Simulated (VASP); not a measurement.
# CeSb: magnetic orders, part 3 of 3

Wanted: the lowest of several collinear orders of CeSb. The start is a cell from a database of measured crystal structures.

VASP 6.6.1, plane waves and PAW; the level of theory is named at each step.

Still holding for the runs below: The magnetic state follows from one typed start and may not be the lowest. DFT+U on an f shell has many metastable occupations, and no search among them was made.

So far. Step 2 (Magnetic order, 2 atoms, start order ferro): The largest moment at the end is 0.79 μB, and the moments of the cell sum to 0.82 μB.

The database entry behind the starting cell differs from later determinations by our own check (about 0.3 % short), so it need not match the best structure at ambient conditions.

### Step 3. Magnetic order, 4 atoms, start order antiferro q=(0,1/2,1/2) (continued)

Level of this step: PBE, DFT+U (Ce f 6 eV), spin-polarised, from moments of both signs; plane waves and PAW (Ce, Sb) (VASP).

Valence density in the ac plane of the conventional cell at fractional y = 0.000, with atoms of Ce and Sb within 0.2 Å of it. It is the smooth field of the valence electrons, not physical close to the nuclei.

Values in e/Å³, 9 rows by 16 columns, each cell a mean:
```
 1.7  1.8  0.8  0.2  0.2  0.3  0.4  0.2  0.1  0.3  0.4  0.2  0.2  0.5  1.4  1.9
 0.6  0.4  0.2  0.1  0.1  0.2  0.2  0.3  0.3  0.3  0.2  0.1  0.1  0.1  0.3  0.5
 0.3  0.2  0.2  0.1  0.1  0.1  0.2  0.3  0.4  0.2  0.1  0.1  0.1  0.1  0.2  0.3
 0.2  0.3  0.3  0.2  0.2  0.3  1.1  1.7  1.8  1.4  0.6  0.2  0.2  0.3  0.4  0.3
-0.2  0.2  0.4  0.3  0.2  0.6  1.9  1.6  0.9  2.1  1.1  0.3  0.2  0.3  0.3 -0.1
 0.3  0.3  0.3  0.2  0.1  0.2  0.7  1.4  1.6  1.0  0.4  0.1  0.1  0.2  0.3  0.3
 0.2  0.2  0.1  0.1  0.1  0.1  0.2  0.2  0.3  0.2  0.1  0.1  0.1  0.1  0.2  0.2
 1.0  0.6  0.2  0.1  0.1  0.2  0.3  0.3  0.4  0.3  0.2  0.1  0.1  0.2  0.4  0.9
 1.3  2.0  1.0  0.3  0.2  0.3  0.3  0.0 -0.1  0.2  0.4  0.3  0.2  0.6  1.7  1.7
```
Columns run along a (6.4 Å), rows up along c (6.4 Å), edges of the conventional cell, whose origin can differ from the input's. Atoms in or near the plane, at fractional coordinates: Ce at (0.00, 0.00), Ce at (0.50, 0.50), Sb at (0.50, 0.00), Sb at (0.00, 0.50).

The largest moment at the end is 0.80 μB, and the moments of the cell sum to 0.00 μB.

### Step 4. Magnetic order, 4 atoms, start order antiferro q=(0,0,1/2)

Input file INCAR:

```
SYSTEM = CeSb
PREC = Accurate
ENCUT = 350
EDIFF = 1E-06
NELM = 150
ISMEAR = -1
SIGMA = 0.1
LREAL = .FALSE.
ALGO = Normal
GGA = PE
NBANDS = 28
ISPIN = 2
MAGMOM = 1 -1 0 0
LDAU = .TRUE.
LDAUTYPE = 2
LDAUL = 3 -1
LDAUU = 6 0
LDAUJ = 0 0
LDAUPRINT = 1
LASPH = .TRUE.
LMAXMIX = 6
AMIX = 0.2
BMIX = 1E-04
AMIX_MAG = 0.8
BMIX_MAG = 1E-04
LORBIT = 11
LWAVE = .FALSE.
LCHARG = .FALSE.
KPAR = 4
```

Input file POSCAR:

```
CeSb
1.0
    0.0000000000      3.1995000000      3.1995000000
    3.1995000000      0.0000000000      3.1995000000
    6.3990000000      6.3990000000      0.0000000000
Ce Sb
2 2
Direct
    0.0000000000      0.0000000000      0.0000000000
    0.0000000000      0.0000000000      0.5000000000
    0.5000000000      0.5000000000      0.2500000000
    0.5000000000      0.5000000000      0.7500000000
```

Input file KPOINTS:

```
Automatic mesh
0
Gamma
12 12 6
0 0 0
```

PAW data sets: Ce and Sb (PBE family, release 64).

On the command line:

```bash
$ mpirun -np 4 vasp_std
```

Log:

```text
[banner, memory and clock lines left out]
running    4 mpi-ranks, on    1 nodes
[...]
LDA part: xc-table for (Slater+PW92), standard interpolation
|                                                                             |
|           W    W    AA    RRRRR   N    N  II  N    N   GGGG   !!!           |
|           W    W   A  A   R    R  NN   N  II  NN   N  G    G  !!!           |
|           W    W  A    A  R    R  N N  N  II  N N  N  G       !!!           |
|           W WW W  AAAAAA  RRRRR   N  N N  II  N  N N  G  GGG   !            |
|           WW  WW  A    A  R   R   N   NN  II  N   NN  G    G                |
|           W    W  A    A  R    R  N    N  II  N    N   GGGG   !!!           |
|                                                                             |
|     Your reciprocal lattice and k-lattice belong to different lattice       |
|     classes:                                                                |
|                                                                             |
|        The reciprocal lattice is rhombohedral (trigonal),                   |
|        whereas your k-lattice is body-centered cubic.                       |
|                                                                             |
|     Results are often still useful ...                                      |
|                                                                             |

 POSCAR, INCAR and KPOINTS ok, starting setup
[...]
entering main loop
       N       E                     dE             d eps       ncg     rms          rms(c)
DAV:   1     0.324588761764E+03    0.32459E+03   -0.96063E+03 10976   0.895E+02
DAV:   2     0.281667766795E+02   -0.29642E+03   -0.28357E+03 14856   0.234E+02
DAV:   3    -0.201701838202E+02   -0.48337E+02   -0.47243E+02 16048   0.109E+02
DAV:   4    -0.223539191374E+02   -0.21837E+01   -0.21687E+01 19848   0.266E+01
[...]
DAV:  62    -0.201600122356E+02   -0.51035E-03   -0.50519E-03 19304   0.185E-01    0.161E-01
DAV:  63    -0.201612622020E+02   -0.12500E-02   -0.31922E-03 19272   0.115E-01    0.214E-01
DAV:  64    -0.201628313748E+02   -0.15692E-02   -0.33479E-03 18976   0.142E-01    0.315E-01
 hard stop encountered!  aborting job ...
|                                                                             |
|           W    W    AA    RRRRR   N    N  II  N    N   GGGG   !!!           |
|           W    W   A  A   R    R  NN   N  II  NN   N  G    G  !!!           |
|           W    W  A    A  R    R  N N  N  II  N N  N  G       !!!           |
|           W WW W  AAAAAA  RRRRR   N  N N  II  N  N N  G  GGG   !            |
|           WW  WW  A    A  R   R   N   NN  II  N   NN  G    G                |
|           W    W  A    A  R    R  N    N  II  N    N   GGGG   !!!           |
|                                                                             |
|     The electronic self-consistency was not achieved in the given           |
|     number of steps (NELM). The forces and other quantities evaluated       |
|     might not be reliable so examine the results carefully. If you find     |
|     spurious results, we suggest increasing NELM, if you were close to      |
|     convergence or switching to a different ALGO or adjusting the           |
|     density mixing parameters otherwise.                                    |
|                                                                             |

 soft stop encountered!  aborting job ...
   1 F= -.20162831E+02 E0= -.20004179E+02  d E =-.317304E+00  mag=    -0.0000
 deleting file STOPCAR
```

The job ended after 14 min (4 MPI ranks of Intel Xeon Platinum 8488C (Sapphire Rapids), shared host; peak memory 1.9 GiB).

The run was stopped at its time limit, and its numbers are not used.

### Step 5. Summary

This step: collinear magnetic orders, PBE, DFT+U (Ce f 6 eV); plane waves and PAW (VASP 6.6.1).

This step runs nothing: it gathers the runs above.

Numbers from this step:

* mean moment in the lowest run: 0.794 μB

Orders, by row:

```csv
order,signs,energy above the lowest (meV/magnetic atom),total moment (μB),mean moment on carriers (μB),gap on the mesh (eV),"signs at the end, of the atoms given a moment"
ferro,+,0,0.823,0.794,0,+
"antiferro q=(0,1/2,1/2)",+-,0.24,0,0.799,0,+-
```

### Step 6. Summary of results

| Property | Result |
| --- | --- |
| lowest order | fm |
| mean moment in the lowest run | 0.794 μB |

What this shows: The lowest run started as ferro and holds 0.79 μB on average over the atoms that were given a moment; the next state, from antiferro q=(0,1/2,1/2), lies 0.2 meV a magnetic atom higher. The starts ferro and antiferro q=(0,1/2,1/2) ended within 0.5 meV of each other. It ends with the signs + and a net moment of 0.82 μB a cell: all moments parallel. Only these collinear orders were tried, and their comparison leaves spin-orbit coupling out.

[Lines on the potential files, build, host, timing and source positions are cut from VASP's logs without a mark.]

[Logs are printed without paths, hosts, clocks, repeated set-up lines and the standing remarks that a program may print on its own settings, such as how far it seeks lower states.]

[Hosts, paths, dates, database ids (printed as entryN), source tags and the programs' standing remarks are cut or masked in the printed files.]

[Runs that stopped without an error message from VASP are left out.]

[In band tables of VASP the shares of atoms and orbitals are scaled to a sum of 1 inside the atoms' spheres.]
